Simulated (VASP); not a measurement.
# Ca3SbP (Pm-3m) in VASP: settings compared

Ca3SbP is run at these levels: PBEsol, PBEsol+D3(BJ); tasks: relaxation of cell and atoms.

All numbers are computed with VASP 6.6.1; they aren't measurements. Logs are shortened: lines on timing, memory, paths and dates and some standing lists are left out, and cuts for length are marked.

## Step 1: The cell of the first run

The structure is cubic, space group Pm-3m (No. 221). The conventional cell has a = 5.382 Å, b = 5.382 Å, c = 5.382 Å, α = 90.00°, β = 90.00°, γ = 90.00°. Ca (site symmetry 4/mmm) has 2 P at 2.69 Å within 3.5 Å. Sb (site symmetry m-3m) has 12 Ca at 3.81 Å and 8 P at 4.66 Å within 5.0 Å. Within 3.5 Å of P (site symmetry m-3m) lie 6 Ca at 2.69 Å.

## Step 2: Relaxation of cell and atoms, PBEsol

Input file INCAR:

```
PREC     = Accurate       # precision mode
ENCUT    = 600            # plane-wave cutoff, eV
EDIFF    = 1E-6           # SCF threshold, eV
ISMEAR   = 0              # smearing method
SIGMA    = 0.01           # smearing width, eV
LREAL    = False          # projectors in reciprocal space
LASPH    = True           # aspherical terms in the spheres
NELM     = 60             # most SCF steps
ALGO     = Normal         # electronic algorithm
ISIF     = 3              # what is computed and relaxed
LWAVE    = False          # write WAVECAR
LCHARG   = False          # write CHGCAR
GGA      = PS             # functional
IBRION   = 2              # ionic algorithm
NSW      = 80             # ionic steps
EDIFFG   = -0.02          # ionic threshold
```

Input file KPOINTS:

```
Automatic mesh
0
Gamma
  4 4 4
```

Input file POSCAR:

```
Ca3SbP
1.0
    5.3824437700      0.0000000000      0.0000000000
    0.0000000000      5.3824437700      0.0000000000
    0.0000000000      0.0000000000      5.3824437700
Ca Sb P
3 1 1
Direct
    0.0000000000      0.5000000000      0.5000000000
    0.5000000000      0.0000000000      0.5000000000
    0.5000000000      0.5000000000      0.0000000000
    0.0000000000      0.0000000000      0.0000000000
    0.5000000000      0.5000000000      0.5000000000
```

Potentials or basis: VASP PAW PBE potentials, release 64 (Ca_sv, Sb, P).

Run with:

```sh
cat potpaw_PBE.64/Ca_sv/POTCAR potpaw_PBE.64/Sb/POTCAR potpaw_PBE.64/P/POTCAR > POTCAR
mpirun -np 1 vasp_std > vasp.out
```

OUTCAR:

```text
PREC = Accurate
   ENCUT = 600
   EDIFF = 1E-6
   ISMEAR = 0
   LREAL = False
   LASPH = True
   NELM = 60
   ISIF = 3
   GGA = PS
   IBRION = 2
   NSW = 80
   EDIFFG = -0.02

 ion  position               nearest neighbor table
   1  0.000  0.500  0.500-   5 2.69   5 2.69
   2  0.500  0.000  0.500-   5 2.69   5 2.69
   3  0.500  0.500  0.000-   5 2.69   5 2.69
   4  0.000  0.000  0.000-
   5  0.500  0.500  0.500-   1 2.69   2 2.69   3 2.69   3 2.69   2 2.69   1 2.69

  LATTYP: Found a simple cubic cell.
 ALAT       =     5.3824437700

  Lattice vectors:

 A1 = (   5.3824437700,   0.0000000000,   0.0000000000)
 A2 = (   0.0000000000,   5.3824437700,   0.0000000000)
 A3 = (   0.0000000000,   0.0000000000,   5.3824437700)

Analysis of symmetry for initial positions (statically):
=====================================================================
 Subroutine PRICEL returns:
 Original cell was already a primitive cell.

 Routine SETGRP: Setting up the symmetry group for a
 simple cubic supercell.

 Subroutine GETGRP returns: Found 48 space group operations
 (whereof 48 operations were pure point group operations)
 out of a pool of 48 trial point group operations.

The static configuration has the point symmetry O_h .

Analysis of symmetry for dynamics (positions and initial velocities):
=====================================================================
 Subroutine PRICEL returns:
 Original cell was already a primitive cell.

 Routine SETGRP: Setting up the symmetry group for a
 simple cubic supercell.

 Subroutine GETGRP returns: Found 48 space group operations
 (whereof 48 operations were pure point group operations)
 out of a pool of 48 trial point group operations.

The dynamic configuration has the point symmetry O_h .

 Subroutine INISYM returns: Found 48 space group operations
 (whereof 48 operations are pure point group operations),
 and found     1 'primitive' translations

----------------------------------------------------------------------------------------

                                     Primitive cell

  volume of cell :     155.9332

  direct lattice vectors                    reciprocal lattice vectors
     5.382443770  0.000000000  0.000000000     0.185789214  0.000000000  0.000000000
     0.000000000  5.382443770  0.000000000     0.000000000  0.185789214  0.000000000
     0.000000000  0.000000000  5.382443770     0.000000000  0.000000000  0.185789214

  length of vectors
     5.382443770  5.382443770  5.382443770     0.185789214  0.185789214  0.185789214

  position of ions in fractional coordinates (direct lattice)
     0.000000000  0.500000000  0.500000000
     0.500000000  0.000000000  0.500000000
     0.500000000  0.500000000  0.000000000
     0.000000000  0.000000000  0.000000000
     0.500000000  0.500000000  0.500000000

  ion indices of the primitive-cell ions
   primitive index   ion index
                 1           1
                 2           2
                 3           3
                 4           4
                 5           5

----------------------------------------------------------------------------------------

 KPOINTS: Automatic mesh

Automatic generation of k-mesh.
 Grid dimensions read from file:
 generate k-points for:    4    4    4

 Generating k-lattice:

  Cartesian coordinates                     Fractional coordinates (reciprocal lattice)
     0.046447304  0.000000000  0.000000000     0.250000000  0.000000000  0.000000000
     0.000000000  0.046447304  0.000000000     0.000000000  0.250000000  0.000000000
     0.000000000  0.000000000  0.046447304     0.000000000  0.000000000  0.250000000

  Length of vectors
     0.046447304  0.046447304  0.046447304

  Shift w.r.t. Gamma in fractional coordinates (k-lattice)
     0.000000000  0.000000000  0.000000000

 Subroutine IBZKPT returns following result:
 ===========================================

 Found     10 irreducible k-points:

 Following reciprocal coordinates:
            Coordinates               Weight
  0.000000  0.000000  0.000000      1.000000
  0.250000  0.000000  0.000000      6.000000
  0.500000  0.000000  0.000000      3.000000
  0.250000  0.250000  0.000000     12.000000
  0.500000  0.250000  0.000000     12.000000
  0.500000  0.500000  0.000000      3.000000
  0.250000  0.250000  0.250000      8.000000
  0.500000  0.250000  0.250000     12.000000
  0.500000  0.500000  0.250000      6.000000
  0.500000  0.500000  0.500000      1.000000
   k-points           NKPTS =     10   k-points in BZ     NKDIM =     10   number of bands    NBANDS=     24
   number of dos      NEDOS =    301   number of ions     NIONS =      5
   total plane-waves  NPLWV = 110592
   dimension x,y,z NGX =    48 NGY =   48 NGZ =   48
   dimension x,y,z NGXF=    96 NGYF=   96 NGZF=   96
   ions per type =               3   1   1
   NGX,Y,Z   is equivalent  to a cutoff of  14.83, 14.83, 14.83 a.u.
   NGXF,Y,Z  is equivalent  to a cutoff of  29.65, 29.65, 29.65 a.u.
 SYSTEM =  unknown system
   PREC   = accura    normal or accurate (medium, high low for compatibility)
   ISTART =      0    job   : 0-new  1-cont  2-samecut
   ICHARG =      2    charge: 1-file 2-atom 10-const
   ISPIN  =      1    spin polarized calculation?
   LNONCOLLINEAR =      F non collinear calculations
   LSORBIT =      F    spin-orbit coupling
   LASPH  =      T    aspherical Exc in radial PAW
   ENCUT  =  600.0 eV  44.10 Ry    6.64 a.u.  10.75 10.75 10.75*2*pi/ulx,y,z
   NELM   =     60;   NELMIN=  2; NELMDL= -5     # of ELM steps
   EDIFF  = 0.1E-05   stopping-criterion for ELM
   LREAL  =      F    real-space projection
   EDIFFG = -.2E-01   stopping-criterion for IOM
   NSW    =     80    number of steps for IOM
   IBRION =      2    ionic relax: 0-MD 1-quasi-New 2-CG
   NFREE  =      1    steps in history (QN), initial steepest desc. (CG)
   ISIF   =      3    stress and relaxation
   ISYM   =      2    0-nonsym 1-usesym 2-fastsym
   POTIM  = 0.5000    time-step for ionic-motion
   TEBEG  =    0.0;   TEEND  =   0.0 temperature during run
   PSTRESS=    0.0 pullay stress
   NELECT =      40.0000    total number of electrons
   NUPDOWN=      -1.0000    fix difference up-down
   EMIN   =  10.00;   EMAX   =-10.00  energy-range for DOS
   EFERMI =   0.00;   METHOD = LEGACY
   ISMEAR =     0;   SIGMA  =   0.01  broadening in eV -4-tet -1-fermi 0-gaus
   EFERMI_NEDOS =   21; number of points for ismear=-14 and -15
   IALGO  =     38    algorithm
   IMIX   =      4    mixing-type and parameters
     AMIX     =   0.40;   BMIX     =  1.00
     AMIX_MAG =   1.60;   BMIX_MAG =  1.00
  volume/ion in A,a.u.               =      31.19       210.46
  Fermi-wavevector in a.u.,A,eV,Ry     =   1.040196  1.965686 14.721619  1.082008
  Thomas-Fermi vector in A             =   2.174761
   LORBIT       =      0    0 simple, 1 ext, 2 COOP (PROOUT), +10 PAW based schemes
   GGA     = PS    functional components
   LHFCALC =     F    Hartree Fock is set to
   AEXX    =    0.0000 exact exchange contribution
   IVDW    =     0    specifies the selected vdW correction
   LEPSILON=     F    determine dielectric tensor
   LRPA    =     F    only Hartree local field effects (RPA)
 conjugate gradient relaxation of ions
 non-spin polarized calculation
 Gauss-broadening in eV      SIGMA  =   0.01
  energy-cutoff  :      600.00
  volume of cell :      155.93
 maximum number of plane-waves:      5248
 NGX is ok and might be reduce to    48
   NGX = 21   NGY = 21   NGZ = 21

--------------------------------------- Ionic step        1  -------------------------------------------

 number of electron      39.9999996 magnetization

 Free energy of the ion-electron system (eV)
  ---------------------------------------------------
  ext. energy  EPLUGINS =         0.00000000
  ---------------------------------------------------
  free energy    TOTEN  =       -21.65502572 eV

  energy without entropy =      -21.65502572  energy(sigma->0) =      -21.65502572

------------------------ aborting loop because EDIFF is reached ----------------------------------------

  FORCE on cell =-STRESS in cart. coord.  units (eV):
  Direction    XX          YY          ZZ          XY          YZ          ZX
  --------------------------------------------------------------------------------------
  -------------------------------------------------------------------------------------
  Total       -1.2121827     -1.2121827     -1.2121827      0.0000000      0.0000000     -0.0000000
  in kB      -12.4548979    -12.4548979    -12.4548979      0.0000000      0.0000000     -0.0000000
  external PRESSURE =     -12.4548979 kB  Pullay stress =       0.0000000 kB

 VOLUME and BASIS-vectors are now :
 -----------------------------------------------------------------------------
  energy-cutoff  :      600.00
  volume of cell :      155.93
      direct lattice vectors                 reciprocal lattice vectors
     5.382443770  0.000000000  0.000000000     0.185789214  0.000000000  0.000000000
     0.000000000  5.382443770  0.000000000     0.000000000  0.185789214  0.000000000
     0.000000000  0.000000000  5.382443770     0.000000000  0.000000000  0.185789214
[... 40 lines left out ...]
 POSITION                                       TOTAL-FORCE (eV/Angst)
 -----------------------------------------------------------------------------------
      0.00000      2.65975      2.65975        -0.000000      0.000000      0.000000
      2.65975     -0.00000      2.65975         0.000000      0.000000      0.000000
      2.65975      2.65975      0.00000        -0.000000      0.000000      0.000000
      0.00000      0.00000      0.00000        -0.000000      0.000000      0.000000
      2.65975      2.65975      2.65975         0.000000      0.000000      0.000000
 -----------------------------------------------------------------------------------
    total drift:                                0.000000      0.000000     -0.000000

  FREE ENERGIE OF THE ION-ELECTRON SYSTEM (eV)
  ---------------------------------------------------
  free  energy   TOTEN  =       -21.6744033921 eV

  energy  without entropy=      -21.6744033921  energy(sigma->0) =      -21.67440339

--------------------------------------- Ionic step        3  -------------------------------------------

 number of electron      40.0000003 magnetization

 Free energy of the ion-electron system (eV)
  ---------------------------------------------------
  ext. energy  EPLUGINS =         0.00000000
  ---------------------------------------------------
  free energy    TOTEN  =       -21.67460975 eV

  energy without entropy =      -21.67460975  energy(sigma->0) =      -21.67460975

 E-fermi :   3.5919     XC(G=0):  -8.8094

 val. band max:        3.5329774950   @ k =   0.0000   0.0000   0.0000
 cond. band min:       4.1117226396   @ k =   0.0000   0.0000   0.0000
 fundamental gap:      0.5787451446
 Fermi energy:         3.5918774643

 k-point     1 :       0.0000    0.0000    0.0000
  band No.  band energies     occupation
      1     -37.3608      2.00000
      2     -37.3340      2.00000
      3     -37.3340      2.00000
      4     -18.5578      2.00000
      5     -18.5578      2.00000
      6     -18.5578      2.00000
[... 16 lines left out ...]
     23       4.2114      0.00000
     24       4.4785      0.00000
[... 263 lines left out ...]
 POSITION                                       TOTAL-FORCE (eV/Angst)
 -----------------------------------------------------------------------------------
      0.00000      2.66263      2.66263        -0.000000      0.000000      0.000000
      2.66263     -0.00000      2.66263         0.000000      0.000000      0.000000
      2.66263      2.66263      0.00000         0.000000      0.000000      0.000000
      0.00000      0.00000      0.00000        -0.000000      0.000000      0.000000
      2.66263      2.66263      2.66263         0.000000      0.000000      0.000000
 -----------------------------------------------------------------------------------
    total drift:                                0.000000      0.000000     -0.000000

  FREE ENERGIE OF THE ION-ELECTRON SYSTEM (eV)
  ---------------------------------------------------
  free  energy   TOTEN  =       -21.6746097505 eV

  energy  without entropy=      -21.6746097505  energy(sigma->0) =      -21.67460975

 reached required accuracy - stopping structural energy minimisation
```

Run time: 3.1 min. Hardware: 1 thread of Intel Xeon Platinum 8488C (Sapphire Rapids), shared host; peak memory 0.36 GiB.

Results:

```
Free energy                           : -21.6746 eV
Relaxed volume                        : 30.20 Å³/atom
Relaxed cell                          : a = 5.325 Å, b = 5.325 Å, c = 5.325 Å, α = 90.00°, β = 90.00°, γ = 90.00°
Space group after relaxing (to 0.1 Å) : Pm-3m (No. 221)
Energy gained by relaxing             : 3.9 meV/atom
Ionic steps                           : 3
Pressure after relaxing               : 0.0 GPa
Band gap on the k mesh                : 0.58 eV
```

The path:
```csv
step,energy change (eV),largest force (eV/Å),pressure (GPa),volume (Å³)
1,0.0000,0.0000,-1.25,155.93
2,-0.0194,0.0000,0.14,150.53
3,-0.0196,0.0000,0.00,151.02
```

Final structure:
```
Ca Sb P
1.0
     5.32525    0.00000    0.00000
     0.00000    5.32525    0.00000
     0.00000    0.00000    5.32525
Ca Sb P
3 1 1
Direct
  0.00000 0.50000 0.50000
  0.50000 0.00000 0.50000
  0.50000 0.50000 0.00000
  0.00000 0.00000 0.00000
  0.50000 0.50000 0.50000
```

Caveat: the PAW data sets were made with another functional, which shifts forces and pressure a little; spin-orbit coupling is left out, which moves the levels of the heavy elements.

(Continued in part 2 of 2.)
